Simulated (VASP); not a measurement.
# YHSe (P-6m2) in VASP: electric field gradients with r2SCAN

Aim: the electric field gradients of YHSe with r2SCAN.

Everything below comes from runs of VASP 6.6.1. Logs are shortened: lines on timing, memory, paths and dates and some standing lists are left out, and cuts for length are marked.

## 1. The cell of the first run

It takes space group P-6m2 (No. 187, hexagonal). The conventional cell has a = 3.841 Å, b = 3.841 Å, c = 3.916 Å, α = 90.00°, β = 90.00°, γ = 120.00°. Within 2.9 Å of Y (site symmetry -6m2) lie 3 H at 2.22 Å. H (site symmetry -6m2) has 3 Y at 2.22 Å within 2.9 Å. Se (site symmetry -6m2) has 6 Y at 2.96 Å and 6 H at 2.96 Å and 6 Se at 3.84 Å within 3.9 Å.

## 2. Electric field gradients, r2SCAN

The input, POSCAR:

```
YHSe
1.0
    3.8409313358      0.0000000000      0.0000000000
   -1.9204656679      3.3263441110      0.0000000000
    0.0000000000      0.0000000000      3.9155495600
Y H Se
1 1 1
Direct
    0.0000000000      0.0000000000      0.0000000000
    0.3333333333      0.6666666667      0.0000000000
    0.6666666667      0.3333333333      0.5000000000
```

The input, INCAR.step1:

```
ALGO = Normal
EDIFF = 1E-4
ENCUT = 520
GGA = PE
ISMEAR = -1
LASPH = True
LCHARG = False
LREAL = False
LWAVE = True
NBANDS = 16
NELM = 60
PREC = Accurate
SIGMA = 0.01
```

The input, INCAR.step2:

```
ALGO = Normal
EDIFF = 1E-8
ENCUT = 520
ISIF = 2
ISMEAR = -1
ISTART = 1
LASPH = True
LCHARG = False
LEFG = True
LMIXTAU = True
LREAL = False
LWAVE = False
METAGGA = R2SCAN
NBANDS = 16
NELM = 60
PREC = Accurate
SIGMA = 0.01
```

The input, KPOINTS:

```
k-points
0
Gamma
  7 7 6
```

Potentials or basis: VASP PAW PBE potentials, release 64 (Y_sv, H, Se).

Run with:

```bash
$ cat potpaw_PBE.64/Y_sv/POTCAR potpaw_PBE.64/H/POTCAR potpaw_PBE.64/Se/POTCAR > POTCAR
$ cp INCAR.step1 INCAR
$ mpirun -np 1 vasp_std > vasp.out
$ cp INCAR.step2 INCAR
$ mpirun -np 1 vasp_std > vasp.out
```

OUTCAR:

```text
EDIFF = 1E-8
   ENCUT = 520
   ISIF = 2
   ISMEAR = -1
   ISTART = 1
   LASPH = True
   LREAL = False
   METAGGA = R2SCAN
   NELM = 60
   PREC = Accurate

 ion  position               nearest neighbor table
   1  0.000  0.000  0.000-   2 2.22   2 2.22   2 2.22   3 2.96   3 2.96   3 2.96   3 2.96   3 2.96
                             3 2.96
   2  0.333  0.667  0.000-   1 2.22   1 2.22   1 2.22
   3  0.667  0.333  0.500-   1 2.96   1 2.96   1 2.96   1 2.96   1 2.96   1 2.96

  LATTYP: Found a hexagonal cell.
 ALAT       =     3.8409313358
 C/A-ratio  =     1.0194271175

  Lattice vectors:

 A1 = (   3.8409313358,   0.0000000000,   0.0000000000)
 A2 = (  -1.9204656679,   3.3263441110,   0.0000000000)
 A3 = (   0.0000000000,   0.0000000000,   3.9155495600)

Analysis of symmetry for initial positions (statically):
=====================================================================
 Subroutine PRICEL returns:
 Original cell was already a primitive cell.

 Routine SETGRP: Setting up the symmetry group for a
 hexagonal supercell.

 Subroutine GETGRP returns: Found 12 space group operations
 (whereof 12 operations were pure point group operations)
 out of a pool of 24 trial point group operations.

The static configuration has the point symmetry D_3h.

Analysis of symmetry for dynamics (positions and initial velocities):
=====================================================================
 Subroutine PRICEL returns:
 Original cell was already a primitive cell.

 Routine SETGRP: Setting up the symmetry group for a
 hexagonal supercell.

 Subroutine GETGRP returns: Found 12 space group operations
 (whereof 12 operations were pure point group operations)
 out of a pool of 24 trial point group operations.

The dynamic configuration has the point symmetry D_3h.

 Subroutine INISYM returns: Found 12 space group operations
 (whereof 12 operations are pure point group operations),
 and found     1 'primitive' translations

----------------------------------------------------------------------------------------

                                     Primitive cell

  volume of cell :      50.0261

  direct lattice vectors                    reciprocal lattice vectors
     3.840931336  0.000000000  0.000000000     0.260353522  0.150315176  0.000000000
    -1.920465668  3.326344111  0.000000000     0.000000000  0.300630352  0.000000000
     0.000000000  0.000000000  3.915549560     0.000000000  0.000000000  0.255391992

  length of vectors
     3.840931336  3.840931336  3.915549560     0.300630352  0.300630352  0.255391992

  position of ions in fractional coordinates (direct lattice)
     0.000000000  0.000000000  0.000000000
     0.333333333  0.666666667  0.000000000
     0.666666667  0.333333333  0.500000000

  ion indices of the primitive-cell ions
   primitive index   ion index
                 1           1
                 2           2
                 3           3

----------------------------------------------------------------------------------------

 KPOINTS: k-points

Automatic generation of k-mesh.
 Grid dimensions read from file:
 generate k-points for:    7    7    6

 Generating k-lattice:

  Cartesian coordinates                     Fractional coordinates (reciprocal lattice)
     0.037193360  0.021473597  0.000000000     0.142857143  0.000000000  0.000000000
     0.000000000  0.042947193  0.000000000     0.000000000  0.142857143  0.000000000
     0.000000000  0.000000000  0.042565332     0.000000000  0.000000000  0.166666667

  Length of vectors
     0.042947193  0.042947193  0.042565332

  Shift w.r.t. Gamma in fractional coordinates (k-lattice)
     0.000000000  0.000000000  0.000000000

 Subroutine IBZKPT returns following result:
 ===========================================

 Found     32 irreducible k-points:

 Following reciprocal coordinates:
            Coordinates               Weight
  0.000000  0.000000  0.000000      1.000000
  0.142857  0.000000  0.000000      6.000000
  0.285714 -0.000000  0.000000      6.000000
  0.428571  0.000000  0.000000      6.000000
  0.142857  0.142857  0.000000      6.000000
  0.285714  0.142857  0.000000     12.000000
[... 16 lines left out ...]
  0.428571  0.142857  0.333333     12.000000
  0.285714  0.285714  0.333333     12.000000
 [... further k-points ...]
   k-points           NKPTS =     32   k-points in BZ     NKDIM =     32   number of bands    NBANDS=     16
   number of dos      NEDOS =    301   number of ions     NIONS =      3
   total plane-waves  NPLWV =  27000
   dimension x,y,z NGX =    30 NGY =   30 NGZ =   30
   dimension x,y,z NGXF=    60 NGYF=   60 NGZF=   60
   ions per type =               1   1   1
   NGX,Y,Z   is equivalent  to a cutoff of  12.98, 12.98, 12.74 a.u.
   NGXF,Y,Z  is equivalent  to a cutoff of  25.97, 25.97, 25.47 a.u.
 SYSTEM =  unknown system
   PREC   = accura    normal or accurate (medium, high low for compatibility)
   ISTART =      1    job   : 0-new  1-cont  2-samecut
   ICHARG =      0    charge: 1-file 2-atom 10-const
   ISPIN  =      1    spin polarized calculation?
   LNONCOLLINEAR =      F non collinear calculations
   LSORBIT =      F    spin-orbit coupling
   LASPH  =      T    aspherical Exc in radial PAW
   ENCUT  =  520.0 eV  38.22 Ry    6.18 a.u.   7.14  7.14  7.28*2*pi/ulx,y,z
   NELM   =     60;   NELMIN=  2; NELMDL=  0     # of ELM steps
   EDIFF  = 0.1E-07   stopping-criterion for ELM
   LREAL  =      F    real-space projection
   EDIFFG = 0.1E-06   stopping-criterion for IOM
   NSW    =      0    number of steps for IOM
   IBRION =     -1    ionic relax: 0-MD 1-quasi-New 2-CG
   NFREE  =      0    steps in history (QN), initial steepest desc. (CG)
   ISIF   =      2    stress and relaxation
   ISYM   =      2    0-nonsym 1-usesym 2-fastsym
   POTIM  = 0.5000    time-step for ionic-motion
   TEBEG  =    0.0;   TEEND  =   0.0 temperature during run
   PSTRESS=    0.0 pullay stress
   NELECT =      18.0000    total number of electrons
   NUPDOWN=      -1.0000    fix difference up-down
   EMIN   =  10.00;   EMAX   =-10.00  energy-range for DOS
   EFERMI =   0.00;   METHOD = LEGACY
   ISMEAR =    -1;   SIGMA  =   0.01  broadening in eV -4-tet -1-fermi 0-gaus
   EFERMI_NEDOS =   21; number of points for ismear=-14 and -15
   IALGO  =     38    algorithm
   IMIX   =      4    mixing-type and parameters
     AMIX     =   0.40;   BMIX     =  1.00
     AMIX_MAG =   1.60;   BMIX_MAG =  1.00
  volume/ion in A,a.u.               =      16.68       112.53
  Fermi-wavevector in a.u.,A,eV,Ry     =   1.164395  2.200387 18.446980  1.355815
  Thomas-Fermi vector in A             =   2.300933
   LORBIT       =      0    0 simple, 1 ext, 2 COOP (PROOUT), +10 PAW based schemes
   METAGGA = R2SCAN    functional components
   LHFCALC =     F    Hartree Fock is set to
   AEXX    =    0.0000 exact exchange contribution
   IVDW    =     0    specifies the selected vdW correction
   LEPSILON=     F    determine dielectric tensor
   LRPA    =     F    only Hartree local field effects (RPA)
 non-spin polarized calculation
  energy-cutoff  :      520.00
  volume of cell :       50.03
 maximum number of plane-waves:      1360
 NGX is ok and might be reduce to    30
   NGX = 15   NGY = 15   NGZ = 15

 number of electron      18.0000002 magnetization

 Free energy of the ion-electron system (eV)
  ---------------------------------------------------
  ext. energy  EPLUGINS =         0.00000000
  ---------------------------------------------------
  free energy    TOTEN  =       -43.05744670 eV

  energy without entropy =      -43.05744670  energy(sigma->0) =      -43.05744670

 E-fermi :   4.0161     XC(G=0): -10.7390

 val. band max:        3.6641296303   @ k =   0.0000   0.0000   0.5000
 cond. band min:       5.7223449326   @ k =   0.0000   0.0000   0.0000
 fundamental gap:      2.0582153022
 Fermi energy:         4.0161318627

 k-point     1 :       0.0000    0.0000    0.0000
  band No.  band energies     occupation
      1     -39.7895      2.00000
      2     -19.1107      2.00000
      3     -19.0030      2.00000
      4     -19.0030      2.00000
      5      -9.8324      2.00000
      6       0.1516      2.00000
[... 8 lines left out ...]
     15      11.5357      0.00000
     16      13.4260      0.00000
[... 419 lines left out ...]
 k-point    24 :       0.2857    0.2857    0.3333
  band No.  band energies     occupation
      1     -39.7594      2.00000
      2     -19.2272      2.00000
      3     -19.1761      2.00000
      4     -19.1457      2.00000
      5      -8.8250      2.00000
      6      -0.4743      2.00000
[... 8 lines left out ...]
     15      11.1376      0.00000
     16      13.2372      0.00000

 [... further k-points ...]
[... 5 lines left out ...]
  --------------------------------------------------------------------------------------
  -------------------------------------------------------------------------------------
  Total       -0.0373689     -0.0373689      0.0283356     -0.0000000      0.0000000      0.0000000
  in kB       -1.1968066     -1.1968066      0.9074995     -0.0000000      0.0000000      0.0000000
  external PRESSURE =      -0.4953712 kB  Pullay stress =       0.0000000 kB

 VOLUME and BASIS-vectors are now :
 -----------------------------------------------------------------------------
  energy-cutoff  :      520.00
  volume of cell :       50.03
      direct lattice vectors                 reciprocal lattice vectors
     3.840931336  0.000000000  0.000000000     0.260353522  0.150315176  0.000000000
    -1.920465668  3.326344111  0.000000000     0.000000000  0.300630352  0.000000000
     0.000000000  0.000000000  3.915549560     0.000000000  0.000000000  0.255391992

 POSITION                                       TOTAL-FORCE (eV/Angst)
 -----------------------------------------------------------------------------------
      0.00000      0.00000      0.00000         0.000000     -0.000000      0.000000
     -0.00000      2.21756      0.00000         0.000000     -0.000000      0.000000
      1.92047      1.10878      1.95777        -0.000000      0.000000      0.000000
 -----------------------------------------------------------------------------------
    total drift:                               -0.000000      0.000000      0.000000

  FREE ENERGIE OF THE ION-ELECTRON SYSTEM (eV)
  ---------------------------------------------------
  free  energy   TOTEN  =       -43.0574467043 eV

  energy  without entropy=      -43.0574467043  energy(sigma->0) =      -43.05744670

 Electric field gradients (V/A^2)
---------------------------------------------------------------------
 ion       V_xx      V_yy      V_zz      V_xy      V_xz      V_yz
---------------------------------------------------------------------
   1     -15.015   -15.015    30.030    -0.000    -0.000    -0.000
   2       2.415     2.414    -4.829    -0.001     0.000    -0.000
   3     -21.920   -21.920    43.841     0.000    -0.000    -0.000
---------------------------------------------------------------------

 Electric field gradients after diagonalization (V/A^2)
 (convention: |V_zz| > |V_xx| > |V_yy|)
----------------------------------------------------------------------
 ion       V_xx      V_yy      V_zz     asymmetry (V_yy - V_xx)/ V_zz
----------------------------------------------------------------------
   1     -15.015   -15.015    30.030       0.000
   2       2.415     2.414    -4.829       0.000
   3     -21.921   -21.920    43.841       0.000
----------------------------------------------------------------------

           NMR quadrupolar parameters

 Cq : quadrupolar parameter    Cq=e*Q*V_zz/h
 eta: asymmetry parameters     (V_yy - V_xx)/ V_zz
 Q  : nuclear electric quadrupole moment in mb (millibarn)
----------------------------------------------------------------------
 ion       Cq(MHz)       eta       Q (mb)
----------------------------------------------------------------------
   1       0.073       0.000       1.000
   2      -0.012       0.000       1.000
   3       0.106       0.000       1.000
----------------------------------------------------------------------
```

It took 3.6 min on 1 thread of AMD EPYC 7R43 (Zen 3), shared host; peak memory 0.17 GiB.

What came out:

| Quantity | Value |
| --- | --- |
| Free energy | -43.0574 eV |
| Pressure | 0.0 GPa |
| Band gap on the k mesh | 2.06 eV, indirect (least direct gap 2.35 eV) |

Electric field gradients, principal values (V/Å²):
| atom | least | middle | greatest (by size) |
| --- | --- | --- | --- |
| 1 Y | -15.015 | -15.015 | 30.030 |
| 2 H | 2.414 | 2.415 | -4.829 |
| 3 Se | -21.920 | -21.921 | 43.841 |

Caveat: without QUAD_EFG the Cq values of the log hold for a quadrupole moment of 1 mb, not for the nuclei; the PAW data sets were made with another functional, which shifts forces and pressure a little. r2SCAN opens gaps a little over a GGA but as a rule still falls short of measured ones.
